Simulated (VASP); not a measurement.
# Li9Nb8O24 (a cell with a defect) in VASP: notebook, part 3 of 3

VASP 6.6.1. The steps go on from the part before.

## 5. Single point, PBE

INCAR reads:

```
PREC = Accurate
ENCUT = 520
EDIFF = 1E-6
ISMEAR = -1
SIGMA = 0.01
LREAL = Auto
LASPH = True
NELM = 80
ALGO = Normal
ISIF = 2
LWAVE = False
LCHARG = False
GGA = PE
NBANDS = 164
NELECT = 274.0
```

KPOINTS reads:

```
Automatic mesh
0
Gamma
  1 1 1
  0.25 0.25 0.25
```

POSCAR reads:

```
Li9Nb8O24
1.0
    2.5949501400      1.4981951600      4.6722232500
   -5.1899002700      2.9963903200      9.3444465000
    0.0000000000     -5.9927806400      9.3444465000
Li Nb O
9 8 24
Direct
    0.6052446580      0.3865067931      0.3478920648
    0.2435029596      0.1040351473      0.1089285430
    0.7225688842      0.3566327156      0.8570333757
    0.2358368263      0.1118211864      0.6133051972
    0.7240028229      0.8647210916      0.3551737601
    0.2242276739      0.6031479356      0.1171188291
    0.7246168072      0.8575250494      0.8636348402
    0.2159705732      0.6107673952      0.6088982390
    0.9810440700      0.3203322531      0.4049450640
    0.9781825460      0.5101438943      0.5069771055
    0.5499918233      0.2434822045      0.2354250711
    1.0150699062      0.5007163259      0.9973197305
    0.4882028618      0.2499965350      0.7553642681
    1.0036205797      0.9969232730      0.5053086241
    0.5031818689      0.7515835870      0.2483979499
    1.0081800222      0.9974156767      0.9964484714
    0.4996686580      0.7507682328      0.7537956254
    0.2567208295      0.3303456065      0.4444795232
    0.6549518429      0.4429737099      0.1402922730
    0.8909798464      0.1421077937      0.3212926063
    0.3850181190      0.0822572303      0.3853319836
    0.8037404449      0.1946458174      0.0578577639
    0.1704552699      0.3899211586      0.1889368748
    0.2877772682      0.3187991245      0.9442074491
    0.6334959514      0.4470329461      0.6395146078
    0.8948896823      0.1368519759      0.8193827910
    0.3987554730      0.0666807747      0.8875062291
    0.7658515363      0.1984160577      0.5714589312
    0.1347694363      0.3895146077      0.6980880777
    0.2782904970      0.8243821156      0.4437372610
    0.6486439394      0.9445810953      0.1395632364
    0.8841066528      0.6418623690      0.3228213435
    0.3874654212      0.5732099451      0.3903324167
    0.7835515611      0.6923933113      0.0721644588
    0.1467831255      0.8929252299      0.1922620488
    0.2867139907      0.8161215611      0.9449920828
    0.6448491829      0.9448706569      0.6407998967
    0.8962647840      0.6378186968      0.8216922371
    0.3983805396      0.5697332286      0.8861702516
    0.7805099231      0.6984938334      0.5707671539
    0.1461461175      0.8911278922      0.6933610031
```

On the command line:

```sh
cat potpaw_PBE.64/Li_sv/POTCAR potpaw_PBE.64/Nb_sv/POTCAR potpaw_PBE.64/O/POTCAR > POTCAR
mpirun -np 1 vasp_std > vasp.out
```

Run time: 2.8 min. Hardware: 1 thread of Intel Xeon 6975P-C (Granite Rapids), shared host; peak memory 0.63 GiB.

It converged, with:

- Free energy: -328.7779 eV
- Largest force: 0.631 eV/Å

Forces on the atoms (eV/Å):
```
Li   0.133  0.014 -0.072
Li  -0.004 -0.016  0.012
Li  -0.020  0.009 -0.014
Li   0.053 -0.022  0.024
Li  -0.001 -0.016 -0.013
Li   0.009  0.019 -0.019
Li   0.015  0.042 -0.023
Li  -0.012  0.006  0.031
Li  -0.306 -0.110  0.541
Nb   0.007  0.028  0.077
Nb  -0.038  0.023 -0.012
Nb   0.016  0.002  0.042
Nb   0.024  0.010  0.053
Nb  -0.060  0.109  0.037
Nb  -0.014 -0.010  0.024
Nb   0.034  0.010  0.028
Nb   0.002  0.047  0.001
O   -0.018 -0.011 -0.044
O   -0.014  0.004 -0.105
O   -0.026 -0.003 -0.047
O   -0.005 -0.038 -0.053
O    0.023  0.013 -0.070
O   -0.015 -0.013 -0.073
O    0.008  0.011 -0.010
O    0.028  0.006 -0.025
O    0.000 -0.011 -0.028
O   -0.008 -0.031 -0.023
O   -0.008 -0.094 -0.039
O   -0.008  0.003 -0.022
O   -0.002  0.035 -0.025
O    0.028 -0.010 -0.026
O    0.014 -0.020 -0.007
O    0.056 -0.006 -0.034
O    0.004 -0.011 -0.012
O    0.031 -0.012 -0.023
O    0.001  0.009 -0.012
O    0.036  0.009  0.002
O    0.000  0.002 -0.013
O   -0.009 -0.002 -0.022
O    0.027 -0.002 -0.003
O    0.021  0.027 -0.004
```

Levels at points of the mesh, in eV from the Fermi level:
```csv
k point,band 133,band 134,band 135,band 136,band 137,band 138,band 139,band 140,band 141,band 142
"(0.25, 0.25, 0.25)",-0.53,-0.46,-0.42,-0.39,-0.32,3.28,3.34,3.42,3.44,3.59
```

Caveat: the k points lie up to 1.14 Å⁻¹ apart; the cell carries a net charge on a neutralising background, which shifts energy and pressure; the cell is charged against a uniform background, so pressure and absolute levels hang on convention.

## 6. Single point, PBE

INCAR reads:

```
PREC     = Accurate       # precision mode
ENCUT    = 520            # plane-wave cutoff, eV
EDIFF    = 1E-6           # SCF threshold, eV
ISMEAR   = -1             # smearing method
SIGMA    = 0.01           # smearing width, eV
LREAL    = Auto         
LASPH    = T              # aspherical terms in the spheres
NELM     = 60             # most SCF steps
ALGO     = Normal         # electronic algorithm
ISIF     = 2              # what is computed and relaxed
LWAVE    = F              # write WAVECAR
LCHARG   = F              # write CHGCAR
GGA      = PE             # functional
NBANDS   = 164            # bands
NELECT   = 274.0
```

KPOINTS is that of step 5.

POSCAR reads:

```
Li9Nb8O24
1.0
    2.5949501400      1.4981951600      4.6722232500
   -5.1899002700      2.9963903200      9.3444465000
    0.0000000000     -5.9927806400      9.3444465000
Li Nb O
9 8 24
Direct
    0.5919642569      0.4050058039      0.3563166388
    0.2490080823      0.1024779919      0.1041878227
    0.7310182803      0.3534597764      0.8570549817
    0.2250283222      0.1192957945      0.6053867687
    0.7315327488      0.8654877310      0.3525026211
    0.2257024616      0.6020702657      0.1199366195
    0.7188202834      0.8559811488      0.8705287263
    0.2178935007      0.6050661105      0.6069885489
    1.0307949194      0.2481994554      0.3493749447
    0.9766942513      0.5065357227      0.5044336708
    0.5630595539      0.2451967094      0.2398569598
    1.0277749797      0.4983854589      0.9954380484
    0.4994787826      0.2503459545      0.7472577687
    1.0058554264      0.9816997273      0.5195034623
    0.5062271482      0.7538488228      0.2459575058
    1.0094170347      0.9996941378      0.9957610518
    0.5078928931      0.7469532231      0.7549280298
    0.2691009995      0.3320868585      0.4429482443
    0.6671293666      0.4415311131      0.1472856416
    0.9083795501      0.1372409109      0.3254511219
    0.3940699495      0.0828618756      0.3839668680
    0.8098287451      0.1943627359      0.0618546129
    0.1929129738      0.3915952991      0.1828474481
    0.2874977117      0.3184342938      0.9437832711
    0.6282727543      0.4472722694      0.6422997486
    0.8951086055      0.1389036713      0.8187725016
    0.4038806580      0.0679547104      0.8836054916
    0.7805307023      0.2011954375      0.5635618229
    0.1398160226      0.3896904569      0.6949327285
    0.2811912290      0.8190612532      0.4479098619
    0.6492882311      0.9462624194      0.1399443913
    0.8837193021      0.6440592984      0.3209309908
    0.3655255507      0.5846778206      0.3919381859
    0.7861610363      0.6921463813      0.0722882085
    0.1504109512      0.8961158552      0.1896092818
    0.2853022920      0.8172745143      0.9460701629
    0.6354264916      0.9448143140      0.6426581566
    0.8951052224      0.6376319871      0.8220538882
    0.4024050055      0.5678482769      0.8864898669
    0.7717084610      0.6988841385      0.5728315042
    0.1398829025      0.8896244469      0.6974835589
```

Potentials or basis: VASP PAW PBE potentials, release 64 (Li_sv, Nb_sv, O).

On the command line:

```sh
cat potpaw_PBE.64/Li_sv/POTCAR potpaw_PBE.64/Nb_sv/POTCAR potpaw_PBE.64/O/POTCAR > POTCAR
mpirun -np 1 vasp_std > vasp.out
```

It took 2.8 min on 1 thread of Intel Xeon 6975P-C (Granite Rapids), shared host; peak memory 0.63 GiB.

The run converged. Its results:

- Free energy: -328.3324 eV
- Largest force: 0.070 eV/Å

Forces in eV/Å, atoms in the order of the input:
```
Li   0.063  0.005  0.007
Li  -0.007 -0.002 -0.002
Li  -0.002  0.000 -0.004
Li   0.005 -0.001  0.000
Li  -0.001 -0.002 -0.002
Li   0.001  0.003 -0.002
Li   0.000  0.004 -0.006
Li   0.001 -0.002 -0.003
Li  -0.066 -0.022  0.002
Nb  -0.012  0.012  0.040
Nb  -0.005 -0.001  0.040
Nb   0.007 -0.001  0.025
Nb   0.004  0.000  0.044
Nb  -0.018  0.017  0.031
Nb   0.001  0.004  0.047
Nb   0.000 -0.006  0.028
Nb  -0.012 -0.002  0.034
O    0.003 -0.002 -0.028
O    0.009  0.000 -0.018
O    0.005 -0.009 -0.034
O    0.023 -0.007  0.000
O    0.012 -0.003 -0.012
O    0.004  0.052  0.004
O   -0.002  0.011 -0.011
O    0.009 -0.006 -0.015
O   -0.008 -0.002 -0.018
O   -0.010 -0.011 -0.009
O    0.003 -0.027 -0.012
O   -0.004  0.011 -0.013
O    0.018  0.014 -0.024
O    0.010 -0.006 -0.014
O   -0.002 -0.008 -0.012
O   -0.036 -0.006  0.003
O    0.001 -0.011 -0.001
O    0.000  0.014 -0.008
O   -0.004  0.012 -0.008
O    0.008 -0.015 -0.019
O   -0.008 -0.005 -0.008
O   -0.013 -0.004 -0.009
O    0.009 -0.006 -0.011
O    0.013  0.008 -0.003
```

Levels at points of the mesh, in eV from the Fermi level:
```tsv
k point	band 135	band 136	band 137	band 138	band 139	band 140
(0.25, 0.25, 0.25)	-0.39	-0.35	-0.29	3.27	3.34	3.46
```

Caveat: the k points lie up to 1.14 Å⁻¹ apart; the cell carries a net charge on a neutralising background, which shifts energy and pressure; the cell is charged against a uniform background, so pressure and absolute levels hang on convention.
